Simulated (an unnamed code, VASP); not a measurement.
# Cross-check of Al37N36 (start site: Al_i (6-fold void)) between VASP and the unnamed code

Aim: how closely do two programs agree when they are given the same cell, functional and k mesh? The cell is taken from a series of runs on this material, whose earlier steps may have relaxed, scaled, displaced or heated it; both programs get it as it stands.

Main program and level: unnamed code; plane waves, with VASP 6.6.1 beside it; r2SCAN.

**1. Set-up**

The cell holds 73 atoms: 37 Al and 36 N. Cell: a = 9.320 Å, b = 9.320 Å, c = 9.957 Å, α = 90.0°, β = 90.0°, γ = 120.0°. It derives from AlN (AlN (P6_3mc)). Nearest the centre at fractional (0.667, 0.667, 0.345): Al37 at 0.52 Å, Al17 at 2.04 Å, Al33 at 2.04 Å, Al21 at 2.05 Å, N54 at 2.07 Å, N70 at 2.07 Å, N58 at 2.08 Å, N67 at 2.55 Å.

As a file:

```xyz
73
Lattice="9.3201 0.0000 0.0000 -4.6600 8.0714 0.0000 0.0000 0.0000 9.9571" Properties=species:S:1:pos:R:3 pbc="T T T"
Al    1.5508    0.9027    2.4757
Al   -0.0011    1.7979    4.9701
Al    1.5468    0.9040    7.4699
Al   -0.0076    1.8017    0.0259
Al   -0.0094    3.5899    2.4746
Al   -1.5563    4.4962    4.9674
Al   -0.0553    3.5646    7.5061
Al   -1.5590    4.4877    0.0245
Al   -1.5591    6.2864    2.4746
Al   -3.0896    7.1940    4.9682
Al   -1.5574    6.2819    7.4681
Al   -3.1047    7.1849    9.9550
Al    4.6534    0.9022    2.4745
Al    3.1024    1.7744    4.9690
Al    4.6573    0.9042    7.4688
Al    3.1022    1.7924    9.9552
Al    3.1030    3.6790    2.3161
Al    1.4357    4.4261    5.1860
Al    3.1029    3.5725    7.4921
Al    1.5115    4.4700    9.8676
Al    1.6183    6.2431    2.3138
Al   -0.0305    7.1954    4.9653
Al    1.5310    6.2943    7.4912
Al   -0.0141    7.1861    9.9541
Al    7.7624    0.9088    2.4744
Al    6.2042    1.7959    4.9671
Al    7.7621    0.9619    7.5057
Al    6.2111    1.8013    0.0245
Al    6.2165    3.5899    2.4741
Al    4.7732    4.4215    5.1783
Al    6.2583    3.5644    7.5038
Al    4.6920    4.4702    9.8699
Al    4.5831    6.2420    2.3168
Al    3.1017    7.3107    5.1860
Al    4.6736    6.2939    7.4916
Al    3.1007    7.2233    9.8676
Al    3.0981    5.3895    3.9556
N     1.5433    0.9067    4.3828
N    -0.0030    1.7988    1.9198
N     1.5404    0.9083    9.3605
N    -0.0009    1.7979    6.8617
N    -0.0139    3.5899    4.3967
N    -1.5549    4.4881    1.9177
N    -0.0513    3.5702    9.3536
N    -1.5555    4.4914    6.8594
N    -1.5623    6.2846    4.3804
N    -3.1153    7.1765    1.8817
N    -1.5615    6.2779    9.3583
N    -3.1041    7.1819    6.8699
N     4.6532    0.9057    4.3802
N     3.1051    1.8068    1.8821
N     4.6593    0.9088    9.3592
N     3.1043    1.7929    6.8708
N     3.1112    3.5508    4.3998
N     1.4435    4.4266    1.7442
N     3.1006    3.5822    9.3589
N     1.5081    4.4629    7.0076
N     1.5022    6.3099    4.3871
N    -0.0002    7.1775    1.8805
N     1.5320    6.2934    9.3579
N    -0.0069    7.1828    6.8674
N     7.7603    0.9128    4.3966
N     6.2122    1.7991    1.9175
N     7.7595    0.9553    9.3535
N     6.2087    1.7971    6.8591
N     6.2202    3.5872    4.3948
N     4.7647    4.4297    1.7478
N     6.2494    3.5697    9.3524
N     4.6993    4.4648    6.9997
N     4.6963    6.2989    4.3979
N     3.1032    7.3030    1.7445
N     4.6645    6.2920    9.3584
N     3.1056    7.2307    7.0077
```

**2. The unnamed code: single point, r2SCAN**

The unnamed code runs on its default PAW (the set named soft_2) files.

A single point takes one fixed geometry, so differences don't come from the geometry; what else differs is listed under the comparison.

input.yaml

```yaml
crystal:
  checkpoint: "../q0_M1.relax.run"
  host: checkpoint
basis:
  ecutwfc: 500
  xc_grid: 2
hamiltonian:
  xc: r2scan
kpoints:
  mp_grid: { grid: [2, 2, 2], shift: [0.5, 0.5, 0.5] }
magnetization:
  spin_polarized: true
  initial_magnetization: 1
  spin_locking: { lock_magnetization: hard }
scf:
  occupations: { method: fermi_dirac, width: 0.01 }
  max_iter: 100
output:
  forces: true
  eigenvalues: true
  charged_corrections:
    epsilon: [4.48, 4.48, 4.71]
    static_epsilon: [8.13, 8.13, 9.66]
    defect_position: [0.666667, 0.666667, 0.345]
  eigenstates: { localisation: true }
  populations: true
  efg: {}
checkpoint:
  read: "../q0_M1.relax.run"
  write: "../q0_M1.point.run"
  compress: false
  write_wavefunctions: false
  write_every: 100000
```

Command:

```
$ dft run input.yaml --threads 4 --pin off --max-ram 7536MiB --backend cpu --events-out ev --progress --plain --runs-dir out
```

Numbers of over 12 decimals in the logs are rounded to 6 here.

What it wrote:

```text
Warning: This run holds its total moment fixed (magnetization.spin_locking.lock_magnetization: hard) and mixes its density by anderson or broyden (scf.mixing.algorithm, typed or taken by auto). Slabs with a fixed moment have converged under broyden above another state at the same moment, at the default mixing steps and at smaller ones, and under scf.lower_state_search: standard, light or off a state that such a mixer [...]
crystal.checkpoint: the structure is that of <dir>, a `relax` run, at its step 11: its result, under r2scan at a charge of 0 e; 73 atoms read, 0 with a starting moment; crystal.structure_sha256 for this input is
Engine: dft, aarch64-unknown-linux-gnu
Pseudopotentials: kind: paw
Pseudopotential: Al, paw, valence charge 3, recommended cutoff 500 eV (meta_gga), Al.paw
Pseudopotential: N, paw, valence charge 5, recommended cutoff 500 eV (meta_gga), N.paw
Functional definition: r2SCAN
  parameter k0 = 0.174
  parameter k1 = 0.065
  parameter a1 = 4.9479
  exchange = r2scan_x(k0 = k0, k1 = k1, a1 = a1)
  correlation = r2scan_c
Crystal: 73 atoms, lattice volume = 749.039 Å³
Basis set: ecut = 500 eV, 18913 PW (Γ), exchange–correlation on 144×144×150 points (8 copies of the dense FFT grid, shifted against one another)
Bands: 219, of which v1, the nominal top of the filled ones, is band 146 counted from 1 (145 counted from 0)
Symmetry: 1 space group operations
Space group: P1 (ITA 1), of the structure as read, at distance tolerance 9.1e-5 Å
Magnetic group: BNS 1.1 (UNI 1), of the structure as read, at distance tolerance 9.1e-5 Å
k-points: 4 of 8 (time reversal used)
Non-local potential: Al, projectors of the file, l = 0: 2, l = 1: 2, l = 2: 1
Non-local potential: N, projectors of the file, l = 0: 2, l = 1: 2, l = 2: 1
PAW form: soft (Blöchl's): semilocal exchange-correlation on the pseudo side does not see the compensation charge
PAW frozen core: Al, regenerated for the run's functional (the file was generated under x = pbe(κ = 0.804, μ = 0.219515), c = pbe(β = 0.066725))
PAW frozen core: N, regenerated for the run's functional (the file was generated under x = pbe(κ = 0.804, μ = 0.219515), c = pbe(β = 0.066725))
PAW one-centre angular grid: Al, 302 points (default); XC on 160 Gauss nodes
PAW one-centre angular grid: N, 302 points (default); XC on 160 Gauss nodes
Initial density: read from a saved state, or passed on in memory by an earlier SCF of this step, an earlier step, the calling program or the single point that the run made first
Stability of the state it starts from, as read at its close in the collinear treatment: not read, because the mixer in use, unlike msr1, does not test its closes by its own steps (another_mixer); its run was given moments
Starting moments: Σ|m| = 1 μB on 73 of 73 sites; this step starts from the density that it was given
Initial wavefunctions: pseudopotential atomic-orbital guess — the wavefunctions supplied were not used: k-point sampling differs
Functional: x = r2scan, c = r2scan; τ floored in thin density (d = 2e-4 eV/Å³)
iter 1 solved again at ethr=4.82e-6 eV; its pass at ethr=3.10e-3 eV (dr2=1.40e-2 eV) is discarded
SCF iter   1: F=—  HF=-33954.987469 eV  |F-HF|=—  |Δ(HF+E_count)|=         —  Δρ=7.84e-4 (↑7.84e-4 ↓7.73e-4)  dr2=1.25e-2  dr2_τ=2.29e-4  dr2_m=2.05e-4  M=1.000 μB ∫|m|=1.109 μB  β_m=1.20  ethr=4.82e-6  ⟨swp⟩=9.9  Hψ=12853  notcnv=0
preconditioner: auto → Resta (q_TF=auto, 2.331 Å⁻¹)  ε∞=3.7  [insulator: Δε(μ)=1.228 eV  Ē_g=14.136 eV  σ=0.010 eV  W_gap=1.00  n_scr=156 (ndim 8)  ℏωp=23.1 eV  f_vac=0.000  D(μ)=0.00/eV (n_scr^D=0)  ε∞_Penn≈3.7]
spin=Collinear: Resta preconditioning applied to the charge; magnetization (m = ρ↑ − ρ↓) channel mixes plain (no charge-response kernel on spin).
SCF iter   2: F=—  HF=-33954.987132 eV  |F-HF|=—  |Δ(HF+E_count)|=   3.37e-4  Δρ=5.01e-4 (↑5.01e-4 ↓5.01e-4)  dr2=4.62e-3  dr2_τ=3.71e-5  dr2_m=8.42e-6  M=1.000 μB ∫|m|=1.108 μB  β_m=1.20  ethr=4.31e-6  ⟨swp⟩=2.1  Hψ=3208  notcnv=0  defer=48  κ⁻¹=1.0e0(r=1)
SCF iter   3: F=—  HF=-33954.987176 eV  |F-HF|=—  |Δ(HF+E_count)|=   4.42e-5  Δρ=2.51e-4 (↑2.49e-4 ↓2.51e-4)  dr2=9.07e-4  dr2_τ=7.03e-6  dr2_m=2.66e-6  M=1.000 μB ∫|m|=1.108 μB  β_m=1.20  ethr=1.59e-6  ⟨swp⟩=2.0  Hψ=2883  notcnv=0  defer=48  κ⁻¹=7.5e-2(r=2)
[...]
k-point 1 ↑: bands = [... 142 lower, 6.8017, 6.8634, 10.5962, 11.3821, 12.6879, 12.8905, 13.1055, 13.2669, ... 69 higher]
  k-point 2 ↑: bands = [... 142 lower, 6.8977, 6.9216, 10.5398, 11.2888, 12.6851, 12.7645, 12.8833, 13.1312, ... 69 higher]
  k-point 3 ↓: bands = [... 142 lower, 6.8999, 6.9261, 10.5732, 12.5308, 12.6784, 13.0335, 13.0927, 13.1897, ... 69 higher]
--- Löwdin populations: 73 sites ---
  site symbol       q [e]    m [muB]
     0     Al      1.8453     0.0002
     1     Al      1.8453     0.0012
     2      N      6.0821     0.0029
     3      N      6.0878     0.0003
     4     Al      1.8464     0.0007
     5     Al      1.8349     0.0009
     6      N      6.0793     0.0008
     7      N      6.0828     0.0001
     8     Al      1.8356     0.0010
     9     Al      1.8449     0.0011
    10      N      6.0813     0.0013
    11      N      6.0877     0.0004
    12     Al      1.8470     0.0069
    13     Al      1.8349     0.0009
    14      N      6.0971     0.0024
    15      N      6.0825     0.0001
    16     Al      1.8448     0.0003
    17     Al      1.8633     0.0152
    18      N      6.0831     0.0040
    19      N      6.0764     0.0055
    20     Al      1.8465     0.0007
    21     Al      1.8492     0.0022
    22      N      6.0796     0.0009
    23      N      6.0816    -0.0003
[...]
65     Al      1.8978     0.0751
    66      N      6.0151     0.0915
    67      N      6.0936    -0.0000
    68     Al      1.8312    -0.0007
    69     Al      1.8364     0.0008
    70      N      6.0886    -0.0002
    71      N      6.0868     0.0204
    72     Al      2.6069     0.2048
  spilling = 0.009567 (of n_electrons = 291.000000)
```

It took 3.3 min on 4 threads of Arm Neoverse V1, shared host; peak memory 4.6 GiB.

**3. VASP: single point, r2SCAN**

The same cell, functional, mesh and smearing now go to VASP, with its own data sets.

Lines of VASP's logs that name or quote its potential files are left out.

INCAR

```
SYSTEM = Al37N36
PREC = Accurate
ENCUT = 580
EDIFF = 1E-06
NELM = 200
ISMEAR = -1
SIGMA = 0.01
LREAL = Auto
ALGO = Normal
METAGGA = R2SCAN
LASPH = .TRUE.
NBANDS = 200
ISPIN = 2
MAGMOM = -0 0 0 0 0 0 0 0 -0 0 0 0 -0 0 0 0 0 0.01 -0 0 0 0 -0 0 0 0 0 0 0 0.01 0 0 0 0.01 -0 0 0.03 0 0 0 0 -0 0 0 0 0 0.01 0 -0 0 0.01 0 -0 0.07 0 -0 0.02 0.08 0.01 -0 -0 -0 0 0 0 -0 -0 0 0.02 0.07 0 -0 0.02
LORBIT = 11
LWAVE = .FALSE.
LCHARG = .FALSE.
ISIF = 2
ISYM = 0
NUPDOWN = 1
GGA_COMPAT = .FALSE.
LMIXTAU = .TRUE.
KPAR = 4
```

POSCAR

```
Al37N36
1.0
    9.3200881827      0.0000000860      0.0000000000
   -4.6600441658      8.0714330888      0.0000000000
    0.0000000000      0.0000000000      9.9571207050
Al N
37 36
Direct
    0.2223097971      0.1118421278      0.2486356208
    0.1112541775      0.2227433977      0.4991487988
    0.2219681205      0.1120012068      0.7502026115
    0.1107925958      0.2232238709      0.0025972998
    0.2213800832      0.4447675967      0.2485219417
    0.1115456973      0.5570531117      0.4988799043
    0.2148805314      0.4416304127      0.7538385981
    0.1107331575      0.5560034001      0.0024590962
    0.2221406461      0.7788431216      0.2485222201
    0.1141481573      0.8912891977      0.4989581034
    0.2220410492      0.7782863489      0.7500234820
    0.1119605778      0.8901682232      0.9997856622
    0.5551736781      0.1117734147      0.2485163020
    0.4427941807      0.2198400353      0.4990366236
    0.5557229308      0.1120246385      0.7500977999
    0.4438878520      0.2220719191      0.9998025934
    0.5608370493      0.4558020462      0.2326105180
    0.4282244567      0.5483668961      0.5208325080
    0.5542321800      0.4426096798      0.7524317920
    0.4390786828      0.5538015451      0.9910089148
    0.5603750406      0.7734789759      0.2323717188
    0.4424628273      0.8914641433      0.4986709642
    0.5541748958      0.7798225863      0.7523443622
    0.4436384646      0.8903104888      0.9996985468
    0.8891602245      0.1125945387      0.2485050136
    0.7769304420      0.2224959364      0.4988525571
    0.8924207416      0.1191703046      0.7537985802
    0.7780055381      0.2231720461      0.0024594479
    0.8893857744      0.4447641504      0.2484737137
    0.7860396687      0.5477941599      0.5200552275
    0.8922848745      0.4416028251      0.7536064127
    0.7803418236      0.5538357614      0.9912453422
    0.8784180205      0.7733398870      0.2326808396
    0.7856733568      0.9057446022      0.5208334164
    0.8913498556      0.7797800164      0.7523890617
    0.7801556629      0.8949254567      0.9910133200
    0.6662725629      0.6677251388      0.3972645126
    0.2217571011      0.1123302417      0.4401654556
    0.1111021434      0.2228576098      0.1928079191
    0.2215411267      0.1125285663      0.9400788348
    0.1112821886      0.2227532861      0.6891296441
    0.2208944930      0.4447674514      0.4415647475
    0.1111885656      0.5560446890      0.1925929477
    0.2156543782      0.4423233745      0.9393855453
    0.1113321040      0.5564567665      0.6888901414
    0.2216865758      0.7786171284      0.4399249535
    0.1102991592      0.8891209559      0.1889788120
    0.2213545331      0.7777946515      0.9398560489
    0.1118419592      0.8897958245      0.6899463984
    0.5553664343      0.1122068045      0.4399105977
    0.4450936754      0.2238525864      0.1890216540
    0.5562198340      0.1125989682      0.9399455546
    0.4441342142      0.2221234112      0.6900350817
    0.5537803596      0.4399222167      0.4418747998
    0.4290956405      0.5484331585      0.1751673496
    0.5545855547      0.4438059822      0.9399238380
    0.4382718088      0.5529306496      0.7037773762
    0.5520513898      0.7817522896      0.4405943371
    0.4446053468      0.8892468308      0.1888619556
    0.5542379666      0.7797148318      0.9398156607
    0.4442142029      0.8899007174      0.6896991516
    0.8891825280      0.1130874375      0.4415560290
    0.7779824810      0.2228958422      0.1925757290
    0.8917312604      0.1183553450      0.9393776250
    0.7774837954      0.2226512342      0.6888595657
    0.8896164440      0.4444299314      0.4413713004
    0.7856316800      0.5488142747      0.1755341084
    0.8916569904      0.4422623129      0.9392716094
    0.7807968200      0.5531619720      0.7029848112
    0.8940895215      0.7803925400      0.4416811564
    0.7853597861      0.9048015526      0.1751989489
    0.8902505133      0.7795413375      0.9398679952
    0.7811307931      0.8958328521      0.7037860363
```

KPOINTS

```
Points of the shifted mesh
8
Reciprocal
 0.2500000000  0.2500000000  0.2500000000 1
 0.2500000000  0.2500000000  0.7500000000 1
 0.2500000000  0.7500000000  0.2500000000 1
 0.2500000000  0.7500000000  0.7500000000 1
 0.7500000000  0.2500000000  0.2500000000 1
 0.7500000000  0.2500000000  0.7500000000 1
 0.7500000000  0.7500000000  0.2500000000 1
 0.7500000000  0.7500000000  0.7500000000 1
```

Potentials, in the order of the species: Al and N (PBE family, release 64).

Command:

```
$ mpirun -np 8 vasp_std
```

What it wrote:

```text
[banner, memory and clock lines left out]
running    8 mpi-ranks, on    1 nodes
[...]
|                                                                             |
|           W    W    AA    RRRRR   N    N  II  N    N   GGGG   !!!           |
|           W    W   A  A   R    R  NN   N  II  NN   N  G    G  !!!           |
|           W    W  A    A  R    R  N N  N  II  N N  N  G       !!!           |
|           W WW W  AAAAAA  RRRRR   N  N N  II  N  N N  G  GGG   !            |
|           WW  WW  A    A  R   R   N   NN  II  N   NN  G    G                |
|           W    W  A    A  R    R  N    N  II  N    N   GGGG   !!!           |
|                                                                             |
|     For optimal performance we recommend to set                             |
|       NCORE = 2 up to number-of-cores-per-socket                            |
|     NCORE specifies how many cores store one orbital (NPAR=cpu/NCORE).      |
|     This setting can greatly improve the performance of VASP for DFT.       |
[...]
|                                                                             |
|     You enforced a specific xc type in the INCAR file but a different       |
|     [... a line on the potential file left out ...]
|     I HOPE YOU KNOW WHAT YOU ARE DOING!                                     |
|                                                                             |

 LDA part: xc-table for (None), standard interpolation
 POSCAR, INCAR and KPOINTS ok, starting setup
[...]
entering main loop
       N       E                     dE             d eps       ncg     rms          rms(c)
DAV:   1     0.116683752848E+04    0.11668E+04   -0.14939E+05  6400   0.149E+03
DAV:   2    -0.695208339632E+03   -0.18620E+04   -0.17776E+04  7968   0.299E+02
DAV:   3    -0.841941105038E+03   -0.14673E+03   -0.14548E+03  7816   0.902E+01
DAV:   4    -0.844271896119E+03   -0.23308E+01   -0.23213E+01  7720   0.118E+01
[...]
DAV:  22    -0.688077054959E+03   -0.23785E-05   -0.94102E-07  4376   0.295E-03    0.122E-02
DAV:  23    -0.688077056292E+03   -0.13334E-05   -0.33253E-07  3688   0.169E-03    0.716E-03
DAV:  24    -0.688077056747E+03   -0.45497E-06   -0.49075E-07  3584   0.163E-03
   1 F= -.68807706E+03 E0= -.68807706E+03  d E =-.219244E-11  mag=     1.0000
```

Hardware: 8 MPI ranks of Intel Xeon 6975P-C (Granite Rapids), shared host.

From OUTCAR (step 3):

```text
  FREE ENERGIE OF THE ION-ELECTRON SYSTEM (eV)
  ---------------------------------------------------
  free  energy   TOTEN  =      -688.0770567473 eV

  energy  without entropy=     -688.0770567473  energy(sigma->0) =     -688.07705675

 magnetization (x)
# of ion       s       p       d       tot
------------------------------------------
    1       -0.000  -0.000   0.000  -0.000
    2        0.000   0.000   0.000   0.000
    3        0.000   0.000   0.000   0.000
    4        0.000   0.000   0.000   0.000
    5        0.000  -0.000   0.000   0.000
    6        0.000   0.000   0.000   0.000
    7        0.002   0.002   0.000   0.004
    8        0.000   0.000   0.000   0.000
    9       -0.000  -0.000   0.000  -0.000
   10        0.003   0.004   0.000   0.007
   11        0.000   0.000   0.000   0.000
   12        0.000   0.001   0.000   0.001
   13       -0.000  -0.000   0.000  -0.000
[...]
--------------------------------------------------
tot          0.114   0.287   0.000   0.401
```

The run ends at a pressure of 4.98 GPa, with forces up to 0.14 eV/Å.

**4. Side by side**

Known differences besides the potentials themselves: VASP starts from the moments at which the unnamed code ended; VASP keeps PBE cores, the unnamed code makes them for the functional; the cutoff is 500 eV in the unnamed code and 580 eV in VASP (PREC = Accurate, projectors in real space); site moments are counted in spheres of each program's own size. Total energies have different zeros and are not compared.

The two programs side by side:

```csv
quantity,unnamed code,VASP,difference
"total moment, fixed by the input (μB)",1.00,1.00,0.00
moment on N58 (μB),0.08,0.07,0.00
moment on N54 (μB),0.07,0.07,0.00
moment on N70 (μB),0.07,0.07,0.00
moment on Al37 (μB),0.03,0.05,-0.02
```

Forces on 10 of the 73 atoms, those with the largest forces and the largest differences (eV/Å; atoms numbered as in POSCAR):

```csv
atom,"unnamed code x, y, z","VASP x, y, z"
Al18,"-0.036, -0.013, -0.016","-0.014, -0.001, -0.049"
Al30,"-0.004, 0.012, 0.010","-0.027, 0.025, -0.018"
Al34,"-0.015, 0.042, -0.017","-0.016, 0.017, -0.052"
N38,"0.081, -0.046, 0.002","0.082, -0.046, 0.001"
N54,"-0.068, 0.082, -0.003","-0.068, 0.083, -0.001"
N55,"0.010, 0.040, 0.051","0.018, 0.045, 0.069"
N58,"0.122, -0.066, 0.037","0.122, -0.066, 0.040"
N60,"0.059, -0.032, 0.028","0.061, -0.032, 0.034"
N70,"-0.097, 0.010, 0.003","-0.098, 0.010, 0.005"
N71,"-0.016, -0.022, 0.053","-0.016, -0.032, 0.071"
```

The forces differ by 7.2 meV/Å r.m.s., which is 22.6 % of the r.m.s. force of 0.032 eV/Å (both taken over all components).

**5. What came out**

* r.m.s. force difference (single point, r2SCAN): 7.2 meV/Å

**Reading.** The r.m.s. force difference is 7.2 meV/Å (single point, r2SCAN), within the 12 meV/Å picked in this series as the mark of a large difference. How closely two codes agree says nothing of how well the functional describes the real material.

[Lines on the potential files, build, host, timing and source positions are cut from VASP's logs without a mark.]

[Logs are printed without paths, hosts, clocks, repeated set-up lines and the standing remarks that a program may print on its own settings, such as how far it seeks lower states.]

[Hosts, paths, dates, database ids (printed as entryN), source tags and the programs' standing remarks are cut or masked in the printed files.]

[VASP runs that did not converge can be left out without a line of their own.]
